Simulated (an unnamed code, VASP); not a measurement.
## Cross-check of CeIn3 between VASP and the unnamed code

Wanted: the spread between two codes on one cell, functional and k mesh. The cell is taken from a series of VASP runs on this material, whose earlier steps may have relaxed, scaled or displaced it; both programs get it as it stands. Other levels of theory on this material are compared in a session of their own.

Main program and level: unnamed code; plane waves, with VASP 6.6.1 beside it; single point at r2SCAN.

In doubt: a part-filled 4f shell, where there is one, can sit in one of many states, so energies may not be the lowest and differences between runs may mislead; derivatives with an open 4f shell can jump between states, which bears on forces and vibrations.

## Step 1: Starting point

Symmetry: Pm-3m, No. 221, cubic system. The conventional cell has a = 4.691 Å, b = 4.691 Å, c = 4.691 Å, α = 90.00°, β = 90.00°, γ = 90.00°. Nearest to Ce lie 12 In at 3.32 Å. Nearest to In lie 4 Ce at 3.32 Å and 8 In at 3.32 Å. Nearest to In lie 4 Ce at 3.32 Å and 8 In at 3.32 Å. Farther neighbours are not listed.

As a file:

```xyz
8
Lattice="4.6907 0.0000 0.0000 0.0000 4.6907 0.0000 0.0000 0.0000 9.3815" Properties=species:S:1:pos:R:3 pbc="T T T"
Ce    0.0000    0.0000    0.0000
Ce    0.0000    0.0000    4.6907
In    2.3454    2.3454    0.0000
In    2.3454    2.3454    4.6907
In    2.3454    0.0000    2.3454
In    2.3454    0.0000    7.0361
In    0.0000    2.3454    2.3454
In    0.0000    2.3454    7.0361
```

## Step 2: VASP: single point, r2SCAN

A single point gives forces, pressure and levels at one fixed geometry, so differences don't come from the geometry; what else differs is listed under the comparison.

Lines of VASP's logs that name or quote its potential files are left out.

The input, INCAR:

```
SYSTEM = CeIn3
PREC = Accurate
ENCUT = 400
EDIFF = 1E-06
NELM = 150
ISMEAR = 1
SIGMA = 0.15
LREAL = .FALSE.
ALGO = Normal
METAGGA = R2SCAN
LASPH = .TRUE.
NBANDS = 67
ISPIN = 2
MAGMOM = 1 -1 0 0 0 0 0 0
LMAXMIX = 6
AMIX = 0.2
BMIX = 1E-04
AMIX_MAG = 0.8
BMIX_MAG = 1E-04
LORBIT = 11
LWAVE = .FALSE.
LCHARG = .FALSE.
KPAR = 4
```

The input, POSCAR:

```
CeIn3
1.0
    4.6907400000      0.0000000000      0.0000000000
    0.0000000000      4.6907400000      0.0000000000
    0.0000000000      0.0000000000      9.3814800000
Ce In
2 6
Direct
    0.0000000000      0.0000000000      0.0000000000
    0.0000000000      0.0000000000      0.5000000000
    0.5000000000      0.5000000000      0.0000000000
    0.5000000000      0.5000000000      0.5000000000
    0.5000000000      0.0000000000      0.2500000000
    0.5000000000      0.0000000000      0.7500000000
    0.0000000000      0.5000000000      0.2500000000
    0.0000000000      0.5000000000      0.7500000000
```

The input, KPOINTS:

```
Automatic mesh
0
Gamma
8 8 4
0 0 0
```

Potentials, in the order of the species: Ce and In_d (PBE family, release 64).

Run with:

```sh
$ mpirun -np 4 vasp_std
```

Numbers of over 12 decimals in the logs are rounded to 6 here.

What it wrote:

```text
[banner, memory and clock lines left out]
running    4 mpi-ranks, on    1 nodes
 distrk:  each k-point on    1 cores,    4 groups
 distr:  one band on    1 cores,    1 groups

 POSCAR found type information on POSCAR CeIn
 POSCAR found :  2 types and       8 ions
|                                                                             |
|               ----> ADVICE to this user running VASP <----                  |
|                                                                             |
|     You enforced a specific xc type in the INCAR file but a different       |
|     [... a line on the potential file left out ...]
|     I HOPE YOU KNOW WHAT YOU ARE DOING!                                     |
|                                                                             |

 LDA part: xc-table for (None), standard interpolation
 POSCAR, INCAR and KPOINTS ok, starting setup
 FFT: planning ... GRIDC
 FFT: planning ... GRID_SOFT
 FFT: planning ... GRID
 WAVECAR not read
 entering main loop
       N       E                     dE             d eps       ncg     rms          rms(c)
DAV:   1     0.915572945703E+03    0.91557E+03   -0.39187E+04 12060   0.183E+03
DAV:   2     0.152814313702E+02   -0.90029E+03   -0.83841E+03 12060   0.441E+02
DAV:   3    -0.198746120456E+03   -0.21403E+03   -0.20260E+03 14614   0.225E+02
DAV:   4    -0.222434612996E+03   -0.23688E+02   -0.22496E+02 15287   0.738E+01
DAV:   5    -0.223852524898E+03   -0.14179E+01   -0.14082E+01 21730   0.146E+01    0.149E+01
DAV:   6    -0.201177653856E+03    0.22675E+02   -0.10792E+01 14986   0.271E+01    0.859E+00
DAV:   7    -0.201343712528E+03   -0.16606E+00   -0.20632E+00 20234   0.647E+00    0.827E+00
DAV:   8    -0.201314379606E+03    0.29333E-01   -0.27192E+00 15152   0.398E+00    0.513E+00
DAV:   9    -0.201345279493E+03   -0.30900E-01   -0.54462E-01 16779   0.358E+00    0.189E+00
DAV:  10    -0.201357831974E+03   -0.12552E-01   -0.34551E-01 18456   0.172E+00    0.220E+00
DAV:  11    -0.201368310287E+03   -0.10478E-01   -0.88684E-02 18016   0.144E+00    0.583E-01
DAV:  12    -0.201376103368E+03   -0.77931E-02   -0.42189E-02 17842   0.679E-01    0.566E-01
DAV:  13    -0.201375135509E+03    0.96786E-03   -0.37219E-03 19035   0.303E-01    0.622E-01
DAV:  14    -0.201373012128E+03    0.21234E-02   -0.11934E-03 21143   0.950E-02    0.631E-01
DAV:  15    -0.201374031610E+03   -0.10195E-02   -0.25746E-04 17812   0.750E-02    0.778E-01
DAV:  16    -0.201372896037E+03    0.11356E-02   -0.33976E-04 17264   0.785E-02    0.603E-01
DAV:  17    -0.201359419675E+03    0.13476E-01   -0.15873E-01 16435   0.102E+00    0.273E+00
DAV:  18    -0.201370995956E+03   -0.11576E-01   -0.22796E-02 16429   0.733E-01    0.129E+00
DAV:  19    -0.201370585538E+03    0.41042E-03   -0.58743E-03 15737   0.313E-01    0.121E-01
DAV:  20    -0.201371103386E+03   -0.51785E-03   -0.59547E-04 15664   0.125E-01    0.176E-01
DAV:  21    -0.201371103295E+03    0.91009E-07   -0.29913E-04 17442   0.813E-02    0.724E-02
DAV:  22    -0.201371096794E+03    0.65012E-05   -0.85936E-05 16889   0.303E-02    0.291E-02
DAV:  23    -0.201371105897E+03   -0.91031E-05   -0.26494E-05 13647   0.224E-02    0.424E-02
DAV:  24    -0.201371106423E+03   -0.52582E-06   -0.36818E-06 11318   0.129E-02
   1 F= -.20137111E+03 E0= -.20136806E+03  d E =-.912774E-02  mag=     0.0000
```

Parts of OUTCAR (step 2):

```text
ion  position               nearest neighbor table
   1  0.000  0.000  0.000-   3 3.32   5 3.32   6 3.32   7 3.32   8 3.32   3 3.32   7 3.32   8 3.32
                             3 3.32   5 3.32   6 3.32   3 3.32
   2  0.000  0.000  0.500-   4 3.32   5 3.32   6 3.32   7 3.32   8 3.32   4 3.32   7 3.32   8 3.32
                             4 3.32   5 3.32   6 3.32   4 3.32
   3  0.500  0.500  0.000-   1 3.32   5 3.32   6 3.32   7 3.32   8 3.32   1 3.32   5 3.32   6 3.32
                             1 3.32   7 3.32   8 3.32   1 3.32
   4  0.500  0.500  0.500-   2 3.32   5 3.32   6 3.32   7 3.32   8 3.32   2 3.32   5 3.32   6 3.32
                             2 3.32   7 3.32   8 3.32   2 3.32
   5  0.500  0.000  0.250-   1 3.32   2 3.32   3 3.32   4 3.32   7 3.32   3 3.32   4 3.32   7 3.32
                             1 3.32   2 3.32   7 3.32   7 3.32
   6  0.500  0.000  0.750-   1 3.32   2 3.32   3 3.32   4 3.32   8 3.32   3 3.32   4 3.32   8 3.32
                             1 3.32   2 3.32   8 3.32   8 3.32
   7  0.000  0.500  0.250-   1 3.32   2 3.32   3 3.32   4 3.32   5 3.32   1 3.32   2 3.32   5 3.32
                             3 3.32   4 3.32   5 3.32   5 3.32
   8  0.000  0.500  0.750-   1 3.32   2 3.32   3 3.32   4 3.32   6 3.32   1 3.32   2 3.32   6 3.32
                             3 3.32   4 3.32   6 3.32   6 3.32

  LATTYP: Found a simple tetragonal cell.
 ALAT       =     4.6907400000
 C/A-ratio  =     2.0000000000

 Subroutine GETGRP returns: Found 16 space group operations
 (whereof 16 operations were pure point group operations)

The static configuration has the point symmetry D_4h.

 Found     45 irreducible k-points:

   k-points           NKPTS =     45   k-points in BZ     NKDIM =     45   number of bands    NBANDS=     67

   dimension x,y,z NGX =    32 NGY =   32 NGZ =   64
   dimension x,y,z NGXF=    64 NGYF=   64 NGZF=  128

   ENCUT  =  400.0 eV  29.40 Ry    5.42 a.u.   7.65  7.65 15.30*2*pi/ulx,y,z

   NELECT =     102.0000    total number of electrons

 k-points in reciprocal lattice and weights: Automatic mesh
   0.00000000  0.00000000  0.00000000       0.004
   0.12500000  0.00000000  0.00000000       0.016
   0.25000000  0.00000000  0.00000000       0.016
   0.37500000  0.00000000  0.00000000       0.016
   0.50000000  0.00000000  0.00000000       0.008
   0.12500000  0.12500000  0.00000000       0.016
   0.25000000  0.12500000  0.00000000       0.031
   0.37500000  0.12500000  0.00000000       0.031
   0.50000000  0.12500000  0.00000000       0.016
[...]
0.50000000  0.37500000  0.50000000       0.016
   0.50000000  0.50000000  0.50000000       0.004

 average (electrostatic) potential at core
       1 -81.5989       2 -81.5989       3 -98.5372       4 -98.5372       5 -98.5461
       6 -98.5461       7 -98.5461       8 -98.5461

 E-fermi :   8.0615

 spin component 1
 k-point     1 :       0.0000    0.0000    0.0000
  band No.  band energies     occupation
    ...
     48       6.7923      1.00000
     49       6.7923      1.00000
     50       6.9631      1.00000
     51       8.0396      0.62221
     52       8.0396      0.62221
     53       8.2835     -0.02852
     54       8.9320     -0.00000
     55       8.9320     -0.00000
     56       8.9321     -0.00000
     57       9.2487     -0.00000
    ...

 k-point     2 :       0.1250    0.0000    0.0000
  band No.  band energies     occupation
    ...
     48       6.8105      1.00000
     49       7.2706      1.00000
     50       7.5131      1.00000
     51       8.0074      0.78410
     52       8.0294      0.67659
     53       8.3871     -0.00443
     54       8.8043     -0.00000
     55       8.8287     -0.00000
     56       8.9456     -0.00000
     57       9.2385     -0.00000
    ...

 k-point     3 :       0.2500    0.0000    0.0000
  band No.  band energies     occupation
    ...
     47       6.7112      1.00000
     48       6.9746      1.00000
     49       7.9164      1.02142
     50       7.9519      0.97011
     51       7.9837      0.88018
     52       8.0774      0.41078
     53       8.3860     -0.00455
     54       8.6772     -0.00000
     55       8.7570     -0.00000
     56       8.9460     -0.00000
    ...

 k-point     4 :       0.3750    0.0000    0.0000
  band No.  band energies     occupation
    ...
     47       6.6066      1.00000
     48       7.3974      1.00000
     49       7.4739      1.00000
     50       7.7856      1.01298
     51       8.0530      0.54804
     52       8.1719      0.02815
     53       8.4412     -0.00101
     54       8.7512     -0.00000
     55       8.8921     -0.00000
     56       8.9574     -0.00000
    ...

 k-point     5 :       0.5000    0.0000    0.0000
  band No.  band energies     occupation
    ...
     46       6.5512      1.00000
     47       6.5546      1.00000
     48       6.9580      1.00000
     49       7.6491      1.00035
     50       7.6578      1.00047
     51       8.0816      0.38786
     52       8.1538      0.07317
     53       8.3794     -0.00534
     54       8.8764     -0.00000
     55       8.8818     -0.00000
    ...

 k-point     6 :       0.1250    0.1250    0.0000
  band No.  band energies     occupation
    ...
     47       6.7819      1.00000
     48       6.7864      1.00000
     49       7.7401      1.00491
     50       7.8014      1.01710
     51       7.8811      1.03538
     52       8.0726      0.43720
     53       8.2422     -0.03540
     54       8.6268     -0.00000
     55       8.9565     -0.00000
     56       9.0194     -0.00000
    ...

  Total       -0.2245502     -0.2245502     -0.1307778      0.0000000      0.0000000     -0.0000000
  in kB       -1.7428900     -1.7428900     -1.0150569      0.0000000      0.0000000     -0.0000000
  external PRESSURE =      -1.5002790 kB  Pullay stress =       0.0000000 kB

  energy-cutoff  :      400.00
  volume of cell :      206.42
      direct lattice vectors                 reciprocal lattice vectors
     4.690740000  0.000000000  0.000000000     0.213185979  0.000000000  0.000000000
     0.000000000  4.690740000  0.000000000     0.000000000  0.213185979  0.000000000
     0.000000000  0.000000000  9.381480000     0.000000000  0.000000000  0.106592990

 POSITION                                       TOTAL-FORCE (eV/Angst)
 -----------------------------------------------------------------------------------
      0.00000      0.00000      0.00000         0.000000      0.000000      0.000000
      0.00000      0.00000      4.69074         0.000000      0.000000      0.000000
      2.34537      2.34537      0.00000         0.000000      0.000000     -0.000000
      2.34537      2.34537      4.69074         0.000000      0.000000     -0.000000
      2.34537      0.00000      2.34537        -0.000000      0.000000      0.000000
      2.34537      0.00000      7.03611        -0.000000      0.000000      0.000000
      0.00000      2.34537      2.34537         0.000000     -0.000000      0.000000
      0.00000      2.34537      7.03611         0.000000     -0.000000      0.000000
 -----------------------------------------------------------------------------------
    total drift:                                0.000000      0.000000     -0.000000

  FREE ENERGIE OF THE ION-ELECTRON SYSTEM (eV)
  ---------------------------------------------------
  free  energy   TOTEN  =      -201.3711064226 eV

  energy  without entropy=     -201.3619786778  energy(sigma->0) =     -201.36806384

 total charge
# of ion       s       p       d       f       tot
--------------------------------------------------
    1        2.061   5.725   0.901   1.007   9.694
    2        2.061   5.725   0.901   1.007   9.694
    3        0.928   0.694   9.838   0.000  11.459
    4        0.928   0.694   9.838   0.000  11.459
    5        0.928   0.692   9.838   0.000  11.458
    6        0.928   0.692   9.838   0.000  11.458
    7        0.928   0.692   9.838   0.000  11.458
    8        0.928   0.692   9.838   0.000  11.458
--------------------------------------------------
tot          9.689  15.606  60.828   2.015  88.138

 magnetization (x)
# of ion       s       p       d       f       tot
--------------------------------------------------
    1        0.002  -0.010   0.033   0.862   0.887
    2       -0.002   0.010  -0.033  -0.862  -0.887
    3        0.002   0.017  -0.000   0.000   0.018
    4       -0.002  -0.017   0.000   0.000  -0.018
    5        0.000   0.000   0.000   0.000   0.000
    6        0.000   0.000   0.000   0.000   0.000
    7        0.000   0.000   0.000   0.000   0.000
    8        0.000   0.000   0.000   0.000   0.000
--------------------------------------------------
tot          0.000  -0.000   0.000  -0.000  -0.000

[... 1 further part left out ...]
```

SCAN-type functionals tend to overstate the moments of itinerant magnets.

(Continued in part 2 of 2.)

[Lines on the potential files, build, host, timing and source positions are cut from VASP's logs without a mark.]

[Logs are printed without paths, hosts, clocks, repeated set-up lines and the standing remarks that a program may print on its own settings, such as how far it seeks lower states.]

[Hosts, paths, dates, database ids (printed as entryN), source tags and the programs' standing remarks are cut or masked in the printed files.]
